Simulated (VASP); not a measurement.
# Sr2MgAl3: Sr into a neighbouring Sr vacancy, part 4 of 5

Wanted: the minimum-energy path in Sr2MgAl3 for this move: Sr into a neighbouring Sr vacancy. The start is a cell from a database of measured crystal structures.

VASP 6.6.1; PBEsol; plane waves and PAW (Sr_sv, Al, Mg).

So far. Step 3 (Relax the host again, on a new basis): The start already met the threshold, so nothing moved. Step 4 (Relax the start): The run ended after 10 ionic steps, 0.148 eV below its first step, once the forces on the free atoms met EDIFFG = -0.05.

## (5) Relax the end

The end state is relaxed in the same way, so that both ends share their errors.

INCAR reads:

```
SYSTEM = Sr7Mg4Al12
PREC = Normal
ENCUT = 280
EDIFF = 1E-05
NELM = 120
ISMEAR = 1
SIGMA = 0.15
LREAL = Auto
ALGO = Fast
GGA = PS
NBANDS = 80
LORBIT = 11
LWAVE = .FALSE.
LCHARG = .FALSE.
NCORE = 3
LASPH = .TRUE.
IBRION = 2
NSW = 60
ISIF = 2
EDIFFG = -0.05
POTIM = 0.4
MAXMIX = 40
ISYM = 0
```

POSCAR reads:

```
Sr7Mg4Al12
1.0
    5.9542640549      0.0000000000      0.0000000000
   -2.9771320275      5.1565439324      0.0000000000
    0.0000000000      0.0000000000     18.9200852618
Sr Al Mg
7 12 4
Direct
    0.6698960780      0.3380832083      0.9651771544
    0.3320686719      0.6695842946      0.2157595761
    0.3356730773      0.6653277245      0.7139252664
    0.6654325603      0.3316041590      0.4663112409
    0.6641543885      0.3270079756      0.7832449564
    0.3376201823      0.6693031807      0.0338315496
    0.3341939039      0.6683948535      0.5350034764
    0.6562875755      0.8274182639      0.3748997591
    0.6540248645      0.8305182363      0.8726206722
    0.8260217293      0.1737045258      0.1234932954
    0.8262783489      0.1710504958      0.6259116712
    0.1744523545      0.3497484210      0.3762884124
    0.1731644977      0.3437565226      0.8733992476
    0.3528267458      0.1731448785      0.1242721334
    0.3472664152      0.1728341311      0.6259007806
    0.1737171597      0.8264767960      0.3742446337
    0.1731488220      0.8224135462      0.8757038969
    0.8285854796      0.6469333379      0.1223930041
    0.8334366203      0.6627291263      0.6239419447
   -0.0030588310      0.0022843553      0.2491112920
   -0.0023748063     -0.0013501968      0.7505623675
   -0.0008224917      0.0010777872     -0.0001866094
   -0.0034574311     -0.0012404675      0.4989953537
```

KPOINTS reads:

```
Automatic mesh
0
Gamma
4 4 1
0 0 0
```

PAW data sets: Sr_sv, Al and Mg (PBE family, release 64).

Launch:

```bash
$ mpirun -np 3 vasp_std
```

Log:

```text
[... set-up lines as in an earlier step ...]
 entering main loop
       N       E                     dE             d eps       ncg     rms          rms(c)
DAV:   1     0.427476237435E+03    0.42748E+03   -0.33892E+04  1672   0.744E+02
DAV:   2    -0.268549426752E+02   -0.45433E+03   -0.43617E+03  1856   0.203E+02
DAV:   3    -0.691814747358E+02   -0.42327E+02   -0.41784E+02  2176   0.452E+01
DAV:   4    -0.729825304106E+02   -0.38011E+01   -0.37828E+01  2712   0.125E+01
DAV:   5    -0.731339787138E+02   -0.15145E+00   -0.15141E+00  2200   0.217E+00    0.539E+01
RMM:   6    -0.750792863966E+02   -0.19453E+01   -0.47584E+00  1767   0.297E+00    0.304E+01
RMM:   7    -0.100805660126E+03   -0.25726E+02   -0.27091E+01  2086   0.592E+00    0.424E+01
RMM:   8    -0.726836398751E+02    0.28122E+02   -0.57611E+00  1843   0.370E+00    0.697E+00
RMM:   9    -0.716770321047E+02    0.10066E+01   -0.14688E+00  2019   0.188E+00    0.335E+00
RMM:  10    -0.714800300886E+02    0.19700E+00   -0.32462E-01  2210   0.878E-01    0.156E+00
RMM:  11    -0.714356567818E+02    0.44373E-01   -0.10959E-01  1989   0.524E-01    0.105E+00
RMM:  12    -0.714311366636E+02    0.45201E-02   -0.51386E-02  2221   0.374E-01    0.802E-01
RMM:  13    -0.714304431921E+02    0.69347E-03   -0.15307E-02  2436   0.203E-01    0.488E-01
RMM:  14    -0.714297048210E+02    0.73837E-03   -0.61943E-03  2353   0.129E-01    0.198E-01
RMM:  15    -0.714296399712E+02    0.64850E-04   -0.24677E-03  2392   0.867E-02    0.994E-02
RMM:  16    -0.714295536117E+02    0.86359E-04   -0.10449E-03  2310   0.559E-02    0.616E-02
RMM:  17    -0.714295833227E+02   -0.29711E-04   -0.49557E-04  2256   0.398E-02    0.396E-02
RMM:  18    -0.714296033852E+02   -0.20062E-04   -0.26689E-04  2136   0.290E-02    0.138E-02
WARNING in EDDRMM: call to ZHEGV failed, returncode =   6  3     31
RMM:  19    -0.714296181578E+02   -0.14773E-04   -0.15932E-04  1878   0.210E-02    0.620E-03
RMM:  20    -0.714296246818E+02   -0.65240E-05   -0.67377E-05  1558   0.158E-02
   1 F= -.71429625E+02 E0= -.71417293E+02  d E =-.714296E+02
 curvature:   0.00 expect dE= 0.000E+00 dE for cont linesearch  0.000E+00
 trial: gam= 0.00000 g(F)=  0.341E-01 g(S)=  0.000E+00 ort = 0.000E+00 (trialstep = 0.100E+01)
 search vector abs. value=  0.341E-01
 bond charge predicted
       N       E                     dE             d eps       ncg     rms          rms(c)
DAV:   1    -0.714567339327E+02   -0.27116E-01   -0.20309E+00  1928   0.383E+00    0.540E-01
RMM:   2    -0.714618300605E+02   -0.50961E-02   -0.67904E-02  1895   0.731E-01    0.379E-01
RMM:   3    -0.714611975701E+02    0.63249E-03   -0.86067E-03  2494   0.249E-01    0.157E-01
RMM:   4    -0.714612900191E+02   -0.92449E-04   -0.23650E-03  2594   0.108E-01    0.916E-02
RMM:   5    -0.714613838603E+02   -0.93841E-04   -0.96555E-04  2514   0.642E-02    0.525E-02
WARNING in EDDRMM: call to ZHEGV failed, returncode =   8  4     32
RMM:   6    -0.714614464604E+02   -0.62600E-04   -0.49848E-04  2377   0.442E-02    0.231E-02
RMM:   7    -0.714614709354E+02   -0.24475E-04   -0.25449E-04  2284   0.321E-02    0.189E-02
RMM:   8    -0.714614876653E+02   -0.16730E-04   -0.13159E-04  1901   0.239E-02    0.102E-02
RMM:   9    -0.714614967304E+02   -0.90651E-05   -0.79442E-05  1799   0.192E-02
   2 F= -.71461497E+02 E0= -.71449081E+02  d E =-.318720E-01
[...]
WARNING in EDDRMM: call to ZHEGV failed, returncode =   8  4     44
WARNING in EDDRMM: call to ZHEGV failed, returncode =   6  3     33
[... from here on, the cycles between the ionic steps are left out ...]
   3 F= -.71528043E+02 E0= -.71515601E+02  d E =-.984187E-01
   4 F= -.71533718E+02 E0= -.71521738E+02  d E =-.104093E+00
[...]
WARNING in EDDRMM: call to ZHEGV failed, returncode =   6  3     43
   5 F= -.71551642E+02 E0= -.71539389E+02  d E =-.122017E+00
[...]
WARNING in EDDRMM: call to ZHEGV failed, returncode =   6  3     58
   6 F= -.71569901E+02 E0= -.71556640E+02  d E =-.182597E-01
   7 F= -.71583707E+02 E0= -.71568477E+02  d E =-.320653E-01
[...]
WARNING in EDDRMM: call to ZHEGV failed, returncode =   6  3     34
   8 F= -.71584133E+02 E0= -.71569099E+02  d E =-.324908E-01
   9 F= -.71583982E+02 E0= -.71569176E+02  d E =-.323400E-01
  10 F= -.71584148E+02 E0= -.71569219E+02  d E =-.325059E-01
  11 F= -.71584161E+02 E0= -.71569186E+02  d E =-.325195E-01
[...]
WARNING in EDDRMM: call to ZHEGV failed, returncode =   6  3     43
  12 F= -.71588435E+02 E0= -.71573480E+02  d E =-.427348E-02
 trial-energy change:   -0.004273  1 .order   -0.004537   -0.005473   -0.003601
 step:   9.2108(harm=  9.2108)  dis= 0.02639  next Energy=   -71.592160 (dE=-0.800E-02)
 bond charge predicted
       N       E                     dE             d eps       ncg     rms          rms(c)
DAV:   1    -0.715867785857E+02    0.16490E-02   -0.22658E+00  1600   0.419E+00    0.832E-01
RMM:   2    -0.715893882881E+02   -0.26097E-02   -0.71725E-02  1888   0.787E-01    0.444E-01
RMM:   3    -0.715901592413E+02   -0.77095E-03   -0.10192E-02  2579   0.273E-01    0.404E-01
RMM:   4    -0.715903500764E+02   -0.19084E-03   -0.23870E-03  2616   0.113E-01    0.404E-01
RMM:   5    -0.715904623952E+02   -0.11232E-03   -0.84509E-04  2571   0.636E-02    0.417E-01
RMM:   6    -0.715905588927E+02   -0.96497E-04   -0.40662E-04  2421   0.458E-02    0.460E-01
RMM:   7    -0.715905947246E+02   -0.35832E-04   -0.21108E-04  2225   0.309E-02    0.455E-01
RMM:   8    -0.715906135653E+02   -0.18841E-04   -0.11582E-04  1897   0.241E-02    0.457E-01
RMM:   9    -0.715906289227E+02   -0.15357E-04   -0.68546E-05  1770   0.188E-02    0.454E-01
RMM:  10    -0.715906271503E+02    0.17724E-05   -0.41125E-05  1580   0.157E-02
  13 F= -.71590627E+02 E0= -.71575789E+02  d E =-.646586E-02
 curvature:  -5.56 expect dE=-0.439E-02 dE for cont linesearch -0.162E-04
 trial: gam= 0.60785 g(F)=  0.789E-03 g(S)=  0.000E+00 ort =-0.783E-04 (trialstep = 0.436E+01)
 search vector abs. value=  0.147E-02
 reached required accuracy - stopping structural energy minimisation
```

Run time: 3.2 min. Hardware: 3 MPI ranks of Intel Xeon 6975P-C (Granite Rapids), shared host; peak memory 0.51 GiB.

From OUTCAR (step 5):

```text
   NELECT =     114.0000    total number of electrons

 E-fermi :   3.7164

 k-point     1 :       0.0000    0.0000    0.0000
  band No.  band energies     occupation
    ...
     54       2.6558      2.00000
     55       2.9427      2.00000
     56       2.9439      2.00000
     57       3.2159      2.00003
     58       3.2168      2.00003
     59       3.9801     -0.03221
     60       3.9864     -0.02888
     61       4.0264     -0.01283
     62       4.0285     -0.01223
     63       4.0682     -0.00450
    ...

  Total        0.1690402      0.0941173     -1.7953540     -0.0137071      0.0001224     -0.0177822
  in kB        0.4662197      0.2595793     -4.9516594     -0.0378049      0.0003375     -0.0490440
  external PRESSURE =      -1.4086201 kB  Pullay stress =       0.0000000 kB

 POSITION                                       TOTAL-FORCE (eV/Angst)
 -----------------------------------------------------------------------------------
      2.98410      1.71962     18.26124        -0.003486     -0.008492      0.027091
      0.00268      3.44495      4.21605         0.005505     -0.015699      0.007656
      0.00633      3.44010     13.51918        -0.012794     -0.006411     -0.021542
      2.97866      1.71868      8.50670        -0.005451      0.013000     -0.025378
      2.98354      1.71257     14.81280        -0.007738      0.024555     -0.020480
      0.00581      3.44030      0.71094        -0.005749     -0.009357      0.035648
      0.00193      3.44171     10.09060        -0.001922     -0.012303     -0.010861
      1.42795      4.26625      7.12271         0.021508      0.001410     -0.021627
      1.43456      4.26174     16.54223         0.031858      0.016437      0.011982
      4.41515      0.89242      2.37762        -0.005275      0.008241      0.012230
      4.41267      0.89054     11.79259         0.000644      0.010234     -0.011177
     -0.00029      1.79094      7.12209         0.003388     -0.020252     -0.019508
      0.00520      1.78781     16.54302         0.001540     -0.040727      0.011603
      1.54825      0.89266      2.37712         0.003792      0.008098      0.014265
      1.54927      0.89252     11.79223        -0.006689      0.000588     -0.012010
     -1.42789      4.26514      7.11953        -0.015515      0.005048     -0.006558
     -1.42365      4.26121     16.54684        -0.034668      0.021319     -0.008794
      2.98094      3.37643      2.37593         0.001058     -0.012269      0.020592
      2.97912      3.37224     11.78594         0.005165     -0.001385      0.014839
      0.00505      0.00121      4.77062        -0.008907      0.007278      0.045940
     -0.00158      0.00362     14.16733         0.025779     -0.018916      0.005506
     -2.97193      5.15188     18.89832        -0.000505      0.021811     -0.000901
      2.97652      5.15647      9.46431         0.008462      0.007794     -0.048516
 -----------------------------------------------------------------------------------
    total drift:                                0.002069      0.006593     -0.029562

  FREE ENERGIE OF THE ION-ELECTRON SYSTEM (eV)
  ---------------------------------------------------
  free  energy   TOTEN  =       -71.5906271503 eV

  energy  without entropy=      -71.5461136354  energy(sigma->0) =      -71.57578931

[... 6 parts as in an earlier step ...]

[... 9 further parts left out ...]
```

Step by step:

```csv
step,energy less that of the first step (eV),largest force (eV/Å)
1,0.0000,0.6262
2,-0.0319,0.5815
3,-0.0984,0.3904
4,-0.1041,0.2512
5,-0.1220,0.1923
6,-0.1403,0.1563
7,-0.1541,0.0999
8,-0.1545,0.0896
9,-0.1544,0.0820
10,-0.1545,0.0848
11,-0.1545,0.0866
12,-0.1588,0.0539
13,-0.1610,0.0499
```

The atoms that moved most (Å):

```csv
atom,dx,dy,dz,length
Sr4,0.004,0.009,-0.316,0.316
Sr2,0.019,-0.008,0.134,0.135
Al18,-0.027,0.040,0.060,0.077
Sr6,-0.012,-0.011,0.071,0.073
Mg20,0.030,-0.011,0.057,0.066
Al11,0.002,0.009,-0.050,0.050
Al19,-0.010,-0.045,-0.019,0.050
Al15,-0.004,0.001,-0.050,0.050
```

Final coordinates:

```cif
data_structure
_symmetry_space_group_name_H-M 'P 1'
_symmetry_Int_Tables_number 1
_cell_length_a 5.9543
_cell_length_b 5.9543
_cell_length_c 18.9201
_cell_angle_alpha 90.000
_cell_angle_beta 90.000
_cell_angle_gamma 120.000
_cell_volume 580.91
loop_
_atom_site_label
_atom_site_type_symbol
_atom_site_fract_x
_atom_site_fract_y
_atom_site_fract_z
_atom_site_occupancy
Sr1 Sr 0.66791 0.33348 0.96518 1
Sr2 Sr 0.33449 0.66807 0.22283 1
Sr3 Sr 0.33463 0.66713 0.71454 1
Sr4 Sr 0.66691 0.33330 0.44961 1
Sr5 Sr 0.66713 0.33212 0.78291 1
Sr6 Sr 0.33456 0.66717 0.03758 1
Sr7 Sr 0.33405 0.66745 0.53333 1
Al8 Al 0.65349 0.82735 0.37646 1
Al9 Al 0.65417 0.82647 0.87432 1
Al10 Al 0.82804 0.17307 0.12567 1
Al11 Al 0.82744 0.17270 0.62328 1
Al12 Al 0.17361 0.34731 0.37643 1
Al13 Al 0.17423 0.34671 0.87436 1
Al14 Al 0.34658 0.17311 0.12564 1
Al15 Al 0.34674 0.17309 0.62327 1
Al16 Al 0.17376 0.82713 0.37630 1
Al17 Al 0.17409 0.82637 0.87456 1
Al18 Al 0.82803 0.65479 0.12558 1
Al19 Al 0.82732 0.65397 0.62293 1
Mg20 Mg 0.00097 0.00023 0.25215 1
Mg21 Mg 0.00009 0.00070 0.74880 1
Mg22 Mg 0.00042 0.99910 0.99885 1
Mg23 Mg 0.99989 0.99999 0.50023 1
```

This step gave:

| Item | Value |
| --- | --- |
| electronic cycles | 127 |
| free energy (TOTEN) | -71.5906 eV |
| energy at zero smearing | -71.5758 eV |
| Fermi energy | 3.716 eV |

The run ended after 13 ionic steps, 0.161 eV below its first step, once the forces on the free atoms met EDIFFG = -0.05.

(Part 4 of 5 ends here.)

[Lines on the potential files, build, host, timing and source positions are cut from VASP's logs without a mark.]

[Logs are printed without paths, hosts, clocks, repeated set-up lines and the standing remarks that a program may print on its own settings, such as how far it seeks lower states.]

[Hosts, paths, dates, database ids (printed as entryN), source tags and the programs' standing remarks are cut or masked in the printed files.]

[Runs that stopped without an error message from VASP are left out.]
